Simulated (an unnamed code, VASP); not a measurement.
# HC28N3 in two plane-wave programs, part 2 of 2

Aim: how closely do two programs agree when they are given the same cell, functional and k mesh? The cell is taken from a series of runs on this material, whose earlier steps may have relaxed, scaled, displaced or heated it; both programs get it as it stands.

VASP 6.6.1 and the unnamed code.

So far: The structure; the unnamed code: single point, HSE06.

## Step 3: VASP: single point, HSE06

Level of this step: HSE06; plane waves and PAW (C, N, H) (VASP).

The same cell, functional, mesh and smearing now go to VASP, with its own data sets.

Lines of VASP's logs that name or quote its potential files are left out.

The run reads the wave functions of an earlier VASP run, which isn't shown here.

File INCAR:

```
SYSTEM = HC28N3
PREC = Accurate
ENCUT = 520
EDIFF = 1E-06
NELM = 100
ISMEAR = -1
SIGMA = 0.01
LREAL = Auto
ALGO = Normal
LHFCALC = .TRUE.
AEXX = 0.25
GGA = PE
HFSCREEN = 0.208
LASPH = .TRUE.
NBANDS = 86
PRECFOCK = Fast
LORBIT = 11
LWAVE = .FALSE.
LCHARG = .FALSE.
ISIF = 2
```

File POSCAR:

```
HC28N3
1.0
   -3.5715817551      3.5715817551      3.5715817551
    3.5715817551     -3.5715817551      3.5715817551
    3.5715817551      3.5715817551     -3.5715817551
C N H
28 3 1
Direct
    0.9993439882      0.9997581018      0.4989304354
    0.0009125502      0.2580635962      0.2573686931
    0.9993440426      0.4996273404      0.9990631474
    0.0019582180      0.7550616766      0.7543655192
    0.2576497332      0.0013238102      0.2573683125
    0.2576493466      0.2580628073      0.0006297007
    0.2424843572      0.4987904184      0.7408798423
    0.2424840483      0.7415740915      0.4980953906
    0.4992128636      0.9997590182      0.9990634974
    0.4983758916      0.2428954486      0.7408774514
    0.4983765374      0.7415744838      0.2422015177
    0.7546495008      0.0023719460      0.7543677654
    0.7411608712      0.2428962992      0.4980943456
    0.7411599012      0.4987901490      0.2422008575
    0.7546467702      0.7550606932      0.0016735839
    0.0057408083      0.0061531202      0.2562866613
    0.0057425560      0.2569848220      0.0054603503
    0.9945797511      0.4993822594      0.7499631045
    0.9945790915      0.7506583135      0.4986859416
    0.2565692811      0.0061541950      0.0054601670
    0.2481425383      0.2485552886      0.7409718670
    0.2481438311      0.7416679535      0.2478615701
    0.4989691821      0.9949938156      0.7499634639
    0.4989686815      0.7506588203      0.9942972073
    0.7502448498      0.9949937030      0.4986878373
    0.7412550726      0.2485564439      0.2478608734
    0.7502433749      0.4993814659      0.9942970538
    0.7690751214      0.7694873959      0.7687911974
    0.2238485257      0.4996139521      0.4989195586
    0.4991989437      0.2242622313      0.4989167502
    0.4991984563      0.4996134359      0.2235655861
    0.5467927853      0.5472108836      0.5465035574
```

File KPOINTS:

```
Automatic mesh
0
Gamma
1 1 1
0 0 0
```

PAW data sets: C, N and H (PBE family, release 64).

Command:

```bash
export OMP_NUM_THREADS=3
mpirun -np 1 vasp_gam
```

Numbers of over 12 decimals in the logs are rounded to 6 here.

Log:

```text
[banner, memory and clock lines left out]
running    1 mpi-ranks, on    1 nodes
[...]
Offloading initialized ...    1 GPUs detected
[...]
LDA part: xc-table for (Slater+PW92), standard interpolation
 found WAVECAR, reading the header
 POSCAR, INCAR and KPOINTS ok, starting setup
[...]
reading WAVECAR
 the WAVECAR file was read successfully
 initial charge from wavefunction
 entering main loop
       N       E                     dE             d eps       ncg     rms          rms(c)
DAV:   1    -0.323118651198E+03   -0.32312E+03   -0.41783E+00   184   0.812E+00    0.289E+00
DAV:   2    -0.323130792861E+03   -0.12142E-01   -0.96313E-02   200   0.119E+00    0.172E+00
DAV:   3    -0.323119923159E+03    0.10870E-01   -0.93268E-03   194   0.380E-01    0.935E-01
DAV:   4    -0.323117079286E+03    0.28439E-02   -0.40108E-03   194   0.232E-01    0.485E-01
[...]
DAV:   8    -0.323116040063E+03    0.16616E-04   -0.95266E-06   192   0.127E-02    0.413E-02
DAV:   9    -0.323116035413E+03    0.46500E-05   -0.26123E-06   144   0.719E-03    0.231E-02
DAV:  10    -0.323116034469E+03    0.94352E-06   -0.12915E-06   114   0.498E-03
   1 F= -.32311603E+03 E0= -.32311603E+03  d E =-.157755E-11
```

Parts of OUTCAR (step 3):

```text
  Total       -8.5831721     -8.5831721     -8.5922073     -3.1925565     -3.1896897     -3.1896891
  in kB      -75.4599692    -75.4599692    -75.5394032    -28.0677370    -28.0425332    -28.0425277
  external PRESSURE =     -75.4864472 kB  Pullay stress =       0.0000000 kB

 POSITION                                       TOTAL-FORCE (eV/Angst)
 -----------------------------------------------------------------------------------
      1.78345      1.78049      5.35799         0.006654      0.006654      0.047005
      1.83765      0.00078      0.00574        -0.096822     -0.105455     -0.103125
      1.78346      5.35301      1.78546         0.004495      0.041391      0.010538
      5.38405      0.00451      0.00948         0.174751     -0.112462     -0.111948
      0.00372      1.83470      0.00573        -0.105455     -0.096822     -0.103125
      0.00373      0.00077      1.83966        -0.103390     -0.103390     -0.098739
      3.56153      1.73069      0.00141         0.023213      0.088688     -0.034228
      3.56153     -0.00355      1.73566         0.022910     -0.035102      0.086015
      5.35598      1.78050      1.78546         0.041391      0.004495      0.010538
      1.73364      3.55857      0.00141         0.088688      0.023213     -0.034228
      1.73364     -0.00356      3.56354         0.088066     -0.034468      0.021426
      0.00747      5.38111      0.00948        -0.112462      0.174751     -0.111948
     -0.00061      3.55858      1.73566        -0.035102      0.022910      0.086015
     -0.00060      1.73068      3.56354        -0.034468      0.088066      0.021426
[...]
-----------------------------------------------------------------------------------
    total drift:                               -0.022767     -0.023724     -0.014403

  FREE ENERGIE OF THE ION-ELECTRON SYSTEM (eV)
  ---------------------------------------------------
  free  energy   TOTEN  =      -323.1160344693 eV

  energy  without entropy=     -323.1160344693  energy(sigma->0) =     -323.11603447

[... 3 further parts left out ...]
[key lines of the parts left out:]
E-fermi :   9.3772
```

The run ends at a pressure of -7.55 GPa, with forces up to 4.9 eV/Å.

## Step 4: Comparison

Known differences besides the potentials themselves: exact exchange at q = 0 is treated differently, which shows on coarse meshes; VASP keeps PBE cores, the unnamed code makes them for the functional; the cutoff is 420 eV in the unnamed code and 520 eV in VASP (PREC = Accurate, projectors in real space); VASP takes a coarser grid for exact exchange (PRECFOCK = Fast). Total energies have different zeros and are not compared.

Both answers:

| quantity | unnamed code | VASP | difference |
| --- | --- | --- | --- |
| gap on the k mesh (eV) | 4.926 | 5.047 | -0.121 |

Forces on 9 of the 32 atoms, those with the largest forces and the largest differences (eV/Å; atoms numbered as in POSCAR):

| atom | unnamed code x, y, z | VASP x, y, z |
| --- | --- | --- |
| C6 | -0.099, -0.099, -0.063 | -0.103, -0.103, -0.099 |
| C12 | -0.114, 0.177, -0.114 | -0.112, 0.175, -0.112 |
| C15 | -0.114, -0.114, 0.177 | -0.114, -0.114, 0.176 |
| C16 | 0.178, 0.178, -0.014 | 0.178, 0.178, 0.002 |
| C17 | 0.178, -0.014, 0.178 | 0.178, 0.004, 0.180 |
| C20 | -0.014, 0.178, 0.178 | 0.004, 0.178, 0.180 |
| C28 | -2.813, -2.813, -2.813 | -2.819, -2.819, -2.817 |
| N31 | -0.051, -0.051, -0.091 | -0.027, -0.027, -0.104 |
| H32 | 2.872, 2.872, 2.872 | 2.845, 2.845, 2.844 |

The forces differ by 14 meV/Å r.m.s., which is 2.0 % of the r.m.s. force of 0.712 eV/Å (both taken over all components). A gap on the mesh is an upper bound, since the band edges may lie between its points.

## Step 5: What came out

```
difference in gap on the k mesh (single point, HSE06) : -0.12 eV
r.m.s. force difference (single point, HSE06)         : 2.0 % of the r.m.s. force
```

The difference in gap on the k mesh is -0.12 eV (single point, HSE06), beyond the 0.08 eV picked in this series as the mark of a large difference. What causes the difference of the single point, HSE06 pair stays open here. How closely two codes agree says nothing of how well the functional describes the real material.

[Lines on the potential files, build, host, timing and source positions are cut from VASP's logs without a mark.]

[Logs are printed without paths, hosts, clocks, repeated set-up lines and the standing remarks that a program may print on its own settings, such as how far it seeks lower states.]

[Hosts, paths, dates, database ids (printed as entryN), source tags and the programs' standing remarks are cut or masked in the printed files.]

[VASP runs that did not converge can be left out without a line of their own.]
